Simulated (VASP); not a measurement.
A run of VASP 6.6.1 is set up as follows.

File INCAR:

```
SYSTEM = Li15PbS8
  PREC = Accurate
  ENCUT = 520
  EDIFF = 1E-6
  ISMEAR = -1
  SIGMA = 0.01
  LREAL = Auto
  LASPH = .TRUE.
  NELM = 150
  ALGO = Fast
  ISIF = 2
  LWAVE = .FALSE.
  LCHARG = .FALSE.
  ISPIN = 2
  MAGMOM = 1 0 0 0 0 0 0 0 0 0 0 0 0 0 0 0 0 0 0 0 0 0 0 0
  LORBIT = 11
  GGA = PE
  NBANDS = 76
```

File KPOINTS:

```
regular mesh
0
G
  3 3 3
  0 0 0
```

The input POSCAR:

```
Li15PbS8
1.0
    0.0000000000      5.6703356858      5.6703356858
    5.6703356858      0.0000000000      5.6703356858
    5.6703356858      5.6703356858      0.0000000000
Pb Li S
1 15 8
Direct
    0.3750000000      0.3750000000      0.3750000000
    0.3736558662      0.3736558662      0.8763441338
    0.3736558662      0.8763441338      0.3736558662
    0.3736558662      0.8763441338      0.8763441338
    0.8763441338      0.3736558662      0.3736558662
    0.8763441338      0.3736558662      0.8763441338
    0.8763441338      0.8763441338      0.3736558662
    0.8750000000      0.8750000000      0.8750000000
    0.1250000000      0.1250000000      0.1250000000
    0.1177376475      0.1177376475      0.6322623525
    0.1177376475      0.6322623525      0.1177376475
    0.1177376475      0.6322623525      0.6322623525
    0.6322623525      0.1177376475      0.1177376475
    0.6322623525      0.1177376475      0.6322623525
    0.6322623525      0.6322623525      0.1177376475
    0.6250000000      0.6250000000      0.6250000000
    0.0000824774      0.0000824774      0.0000824774
    0.0000824774      0.0000824774      0.4997525678
    0.0000824774      0.4997525678      0.0000824774
   -0.0373629607      0.5124543202      0.5124543202
    0.4997525678      0.0000824774      0.0000824774
    0.5124543202     -0.0373629607      0.5124543202
    0.5124543202      0.5124543202     -0.0373629607
    0.5124543202      0.5124543202      0.5124543202
```

Potentials or basis: VASP PAW PBE potentials, release 64 (Pb_d, Li_sv, S).

Run with:

```sh
$ cat potpaw_PBE.64/Pb_d/POTCAR potpaw_PBE.64/Li_sv/POTCAR potpaw_PBE.64/S/POTCAR > POTCAR
$ mpirun -np 1 vasp_std > vasp.out
```

(1) Predict the site moments.

(2) What does it give for the largest force?

## Answers

(1) Pb +0.10; Li +0.00, +0.01; S -0.00, +0.01 μB.

(2) 0.022 eV/Å.

The PBE single point behind this (24 atoms in its input) took 19 min on one MPI rank of Intel Xeon 6975P-C (Granite Rapids). The host was shared, so the time is rough.
